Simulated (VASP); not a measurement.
# WCl6: molecular dynamics, part 3 of 3

Aim: follow WCl6 in time and read averages from the run. The start is a cell from a database of measured crystal structures.

VASP 6.6.1; PBEsol, no spin polarisation; plane waves and PAW (W, Cl).

So far. Step 2 (Relax the host): The run ended after 8 ionic steps, 0.217 eV below its first step, once forces and stress met EDIFFG = -0.02.

The database entry behind the starting cell is an old determination (1943), so it need not match the best structure at ambient conditions.

**3. Molecular dynamics (continued)**

OUTCAR, selected parts (step 3):

```text
 Found      1 irreducible k-points:

   k-points           NKPTS =      1   k-points in BZ     NKDIM =      1   number of bands    NBANDS=    115

   dimension x,y,z NGX =    36 NGY =   36 NGZ =   36
   dimension x,y,z NGXF=    72 NGYF=   72 NGZF=   72

   ENCUT  =  230.0 eV  16.90 Ry    4.11 a.u.  11.21 11.21 11.21*2*pi/ulx,y,z

   NELECT =     192.0000    total number of electrons

 E-fermi :   0.4843

 k-point     1 :       0.0000    0.0000    0.0000
  band No.  band energies     occupation
    ...
     92      -0.3315      2.00000
     93      -0.3039      2.00000
     94      -0.2660      2.00000
     95      -0.2170      2.00000
     96      -0.1656      2.00000
     97       1.3185      0.00000
     98       1.3875      0.00000
     99       1.4042      0.00000
    100       1.4275      0.00000
    101       1.6162      0.00000
    ...

  Total      -21.2371221    -21.1077582    -20.5116113      0.2223047     -0.3070720     -0.7293029
  in kB      -45.8650821    -45.5856994    -44.2982214      0.4801037     -0.6631728     -1.5750504
  external PRESSURE =     -45.2496676 kB  Pullay stress =       0.0000000 kB

  energy-cutoff  :      230.00
  volume of cell :      741.86
      direct lattice vectors                 reciprocal lattice vectors
    -6.222859238 -3.592769458  5.530361150    -0.080348917 -0.046389469  0.060273339
     6.222859239 -3.592769455  5.530361150     0.080348917 -0.046389469  0.060273339
    -0.000000001  7.185538913  5.530361150    -0.000000000  0.092778938  0.060273339

 POSITION                                       TOTAL-FORCE (eV/Angst)
 -----------------------------------------------------------------------------------
      0.02917     -6.94010     10.95520         0.520861     -0.278626      0.190126
      0.04752      3.44434     11.04986         0.422009      0.450542      0.159395
     -3.14389      1.73185      5.57474        -0.145013     -0.076251     -0.435794
      3.05505      1.72205      5.56391        -0.659685      0.667392      0.311872
      2.17179     -0.15944      9.87215        -0.039170     -0.001050     -0.239058
     -4.19504     -0.29944      9.74566        -0.126160     -0.080665      0.222358
     -0.92081     -5.20603      9.82781         0.133469     -0.159875     -0.177548
     -0.90375     -2.18639      4.13290         0.071723     -0.039313      0.134478
     -1.43095     -1.74654      9.65090         0.265985     -0.295624      0.000527
     -1.27814      1.81917      4.26242         0.068158     -0.028329     -0.226922
      2.02001      3.47778      9.88171         0.020947      0.268152      0.030275
     -4.32439      3.87258      9.62459        -0.205577      0.071922      0.073428
     -0.58953      1.79344      9.65901        -0.458762     -0.337302     -0.119585
      5.37698      2.18097      9.63605         0.108824      0.232129      0.193116
      1.99236      0.06856      4.43935         0.154575     -0.117580     -0.159145
      2.09141     -3.38299      9.67775         0.266335      0.150222      0.269778
     -2.10637      0.08490      6.75233        -0.160174     -0.046152      0.152153
      4.04166      0.24419      6.96708         0.242967     -0.161138     -0.138543
      1.05551      5.88628      6.79829        -0.173495     -0.230770     -0.216528
      0.97504      1.91031     12.45488         0.079645     -0.194548      0.091445
      1.25179      1.78562      7.02407         0.099296      0.115094     -0.380075
      1.19807     -1.90881     12.38779         0.059122     -0.125834      0.132595
     -1.85693     -3.88926      6.74724        -0.237460      0.043332     -0.021119
      4.41884     -3.39411      6.73743        -0.444140     -0.151631      0.239627
      0.83273     -2.07578      6.91933        -0.068978     -0.068945     -0.338979
     -5.24297     -1.85080      6.87824         0.086630      0.314439     -0.113162
     -2.26876     -0.13829     12.30706         0.036376     -0.014162      0.048384
     -2.24553      3.33116      6.90836         0.088427      0.112780      0.289045
 -----------------------------------------------------------------------------------
    total drift:                                0.006736      0.018210     -0.027854

  FREE ENERGIE OF THE ION-ELECTRON SYSTEM (eV)
  ---------------------------------------------------
  free  energy   TOTEN  =      -124.8678261828 eV

  energy  without entropy=     -124.8678261828  energy(sigma->0) =     -124.86782618

[... 3 further parts left out ...]
```

Rows from the run:

```
time (fs)  T (K)  potential (meV/atom)
      2.0    103                   0.0
     36.0     93                   7.2
     68.0     74                  10.2
    102.0    102                   7.4
    134.0     85                  15.0
    168.0     93                  14.1
    202.0    121                  13.9
    234.0     97                  15.3
    268.0     67                  17.0
    300.0     84                  18.1
    334.0    132                  11.1
    368.0     96                  13.5
    400.0    111                  14.0
    434.0    116                   9.4
    466.0    101                  10.8
    500.0    101                  11.6
```

Mean square displacement at the end: W 0.028 Å², Cl 0.051 Å².

Positions (Å) and forces (eV/Å) at 500.0 fs:

```xyz
28
Lattice="-6.223 -3.593 5.530 6.223 -3.593 5.530 0.000 7.186 5.530" Properties=species:S:1:pos:R:3:forces:R:3 pbc="T T T"
W     0.029   -6.940   10.955    0.521   -0.279    0.190
W     0.048    3.444   11.050    0.422    0.451    0.159
W    -3.144    1.732    5.575   -0.145   -0.076   -0.436
W     3.055    1.722    5.564   -0.660    0.667    0.312
Cl    2.172   -0.159    9.872   -0.039   -0.001   -0.239
Cl   -4.195   -0.299    9.746   -0.126   -0.081    0.222
Cl   -0.921   -5.206    9.828    0.133   -0.160   -0.178
Cl   -0.904   -2.186    4.133    0.072   -0.039    0.134
Cl   -1.431   -1.747    9.651    0.266   -0.296    0.001
Cl   -1.278    1.819    4.262    0.068   -0.028   -0.227
Cl    2.020    3.478    9.882    0.021    0.268    0.030
Cl   -4.324    3.873    9.625   -0.206    0.072    0.073
Cl   -0.590    1.793    9.659   -0.459   -0.337   -0.120
Cl    5.377    2.181    9.636    0.109    0.232    0.193
Cl    1.992    0.069    4.439    0.155   -0.118   -0.159
Cl    2.091   -3.383    9.678    0.266    0.150    0.270
Cl   -2.106    0.085    6.752   -0.160   -0.046    0.152
Cl    4.042    0.244    6.967    0.243   -0.161   -0.139
Cl    1.056    5.886    6.798   -0.173   -0.231   -0.217
Cl    0.975    1.910   12.455    0.080   -0.195    0.091
Cl    1.252    1.786    7.024    0.099    0.115   -0.380
Cl    1.198   -1.909   12.388    0.059   -0.126    0.133
Cl   -1.857   -3.889    6.747   -0.237    0.043   -0.021
Cl    4.419   -3.394    6.737   -0.444   -0.152    0.240
Cl    0.833   -2.076    6.919   -0.069   -0.069   -0.339
Cl   -5.243   -1.851    6.878    0.087    0.314   -0.113
Cl   -2.269   -0.138   12.307    0.036   -0.014    0.048
Cl   -2.246    3.331    6.908    0.088    0.113    0.289
```

Numbers from this step:

```
electronic cycles                          : 1020
electrons                                  : 192
mean temperature over the second half      : 97.69 K
mean potential energy over the second half : -4.458 eV/atom
```

Second half of the stage. Pair distribution g(r) against r; read off at these points:

```
r (Å)  Cl-Cl   Cl-W   W-W
 0.04      0      0     0
 0.21      0      0     0
 0.47      0      0     0
 0.64      0      0     0
 0.90      0      0     0
 1.07      0      0     0
 1.24      0      0     0
 1.50      0      0     0
 1.67      0      0     0
 1.84      0      0     0
 2.10      0      0     0
 2.27      0   30.7     0
 2.53      0      0     0
 2.70      0      0     0
 2.87      0      0     0
 3.13   2.12      0     0
 3.21   5.20      0     0
 3.30   3.52      0     0
 3.47   2.42      0     0
 3.64   2.87      0     0
 3.73   2.16      0     0
 3.90  0.879      0     0
 4.16  0.519  0.104     0
 4.33    0.1   1.03     0
 4.50  0.273   1.78     0
 4.59   1.30   1.65     0
 4.76  0.274   2.72     0
 4.93  0.818   1.37     0
 5.01  0.966  0.571     0
 5.10  0.937  0.509     0
 5.36  0.424  0.695     0
 5.53  0.746   2.16     0
 5.79  0.924   2.04     0
 5.96   1.31   1.21  3.56
```

Beyond half the shortest lattice vector, 4.5 Å, g(r) counts periodic images.

From every step, with the plain mean of all displacements taken off; figures from the saved frames alone differ a little. The mean square displacement by time:

```
time (fs)   W (Å²)  Cl (Å²)
       25   7.5e-4  0.00345
       50  0.00270   0.0116
       75  0.00585   0.0204
      100   0.0105   0.0298
      125   0.0188   0.0416
      150   0.0305   0.0517
      175   0.0397   0.0612
      200   0.0447   0.0759
      225   0.0457   0.0917
      250   0.0452    0.103
      275   0.0457    0.110
      300   0.0462    0.108
      325   0.0475   0.0974
      350   0.0495   0.0859
      375   0.0505   0.0771
      400   0.0487   0.0678
      425   0.0447   0.0597
      450   0.0399   0.0554
      475   0.0349   0.0530
```

**4. Results**

```yaml
stage_1_csvr_100_to_100_k: mean temperature over the second half 97.7 K
```

In words: Over the second half of the last stage the temperature averages 98 K, against a target of 100 K at its end. The stage lasts 498 fs, and over its second half the mean square displacements average 0.045 Å² for W and 0.079 Å² for Cl. In the last stage all atoms vibrate about fixed places. The run is short and the cell small, so averages carry sampling noise and a crystal can overheat past its melting point. Pair distances beyond half the cell's width count periodic images.

Run times and hardware (VASP, PBEsol, WCl6), all on 4 MPI ranks of Intel Xeon Platinum 8488C (Sapphire Rapids), shared host:

| run | atoms | k-mesh | cutoff | wall time |
| --- | --- | --- | --- | --- |
| cell relaxation | 7 | 4×4×4 | 350 eV | 59 s |
| dynamics of 250 steps | 28 | 1×1×1 | 230 eV | 7.3 min |

[Lines on the potential files, build, host, timing and source positions are cut from VASP's logs without a mark.]

[Logs are printed without paths, hosts, clocks, repeated set-up lines and the standing remarks that a program may print on its own settings, such as how far it seeks lower states.]

[Hosts, paths, dates, database ids (printed as entryN), source tags and the programs' standing remarks are cut or masked in the printed files.]

[Runs that stopped without an error message from VASP are left out.]
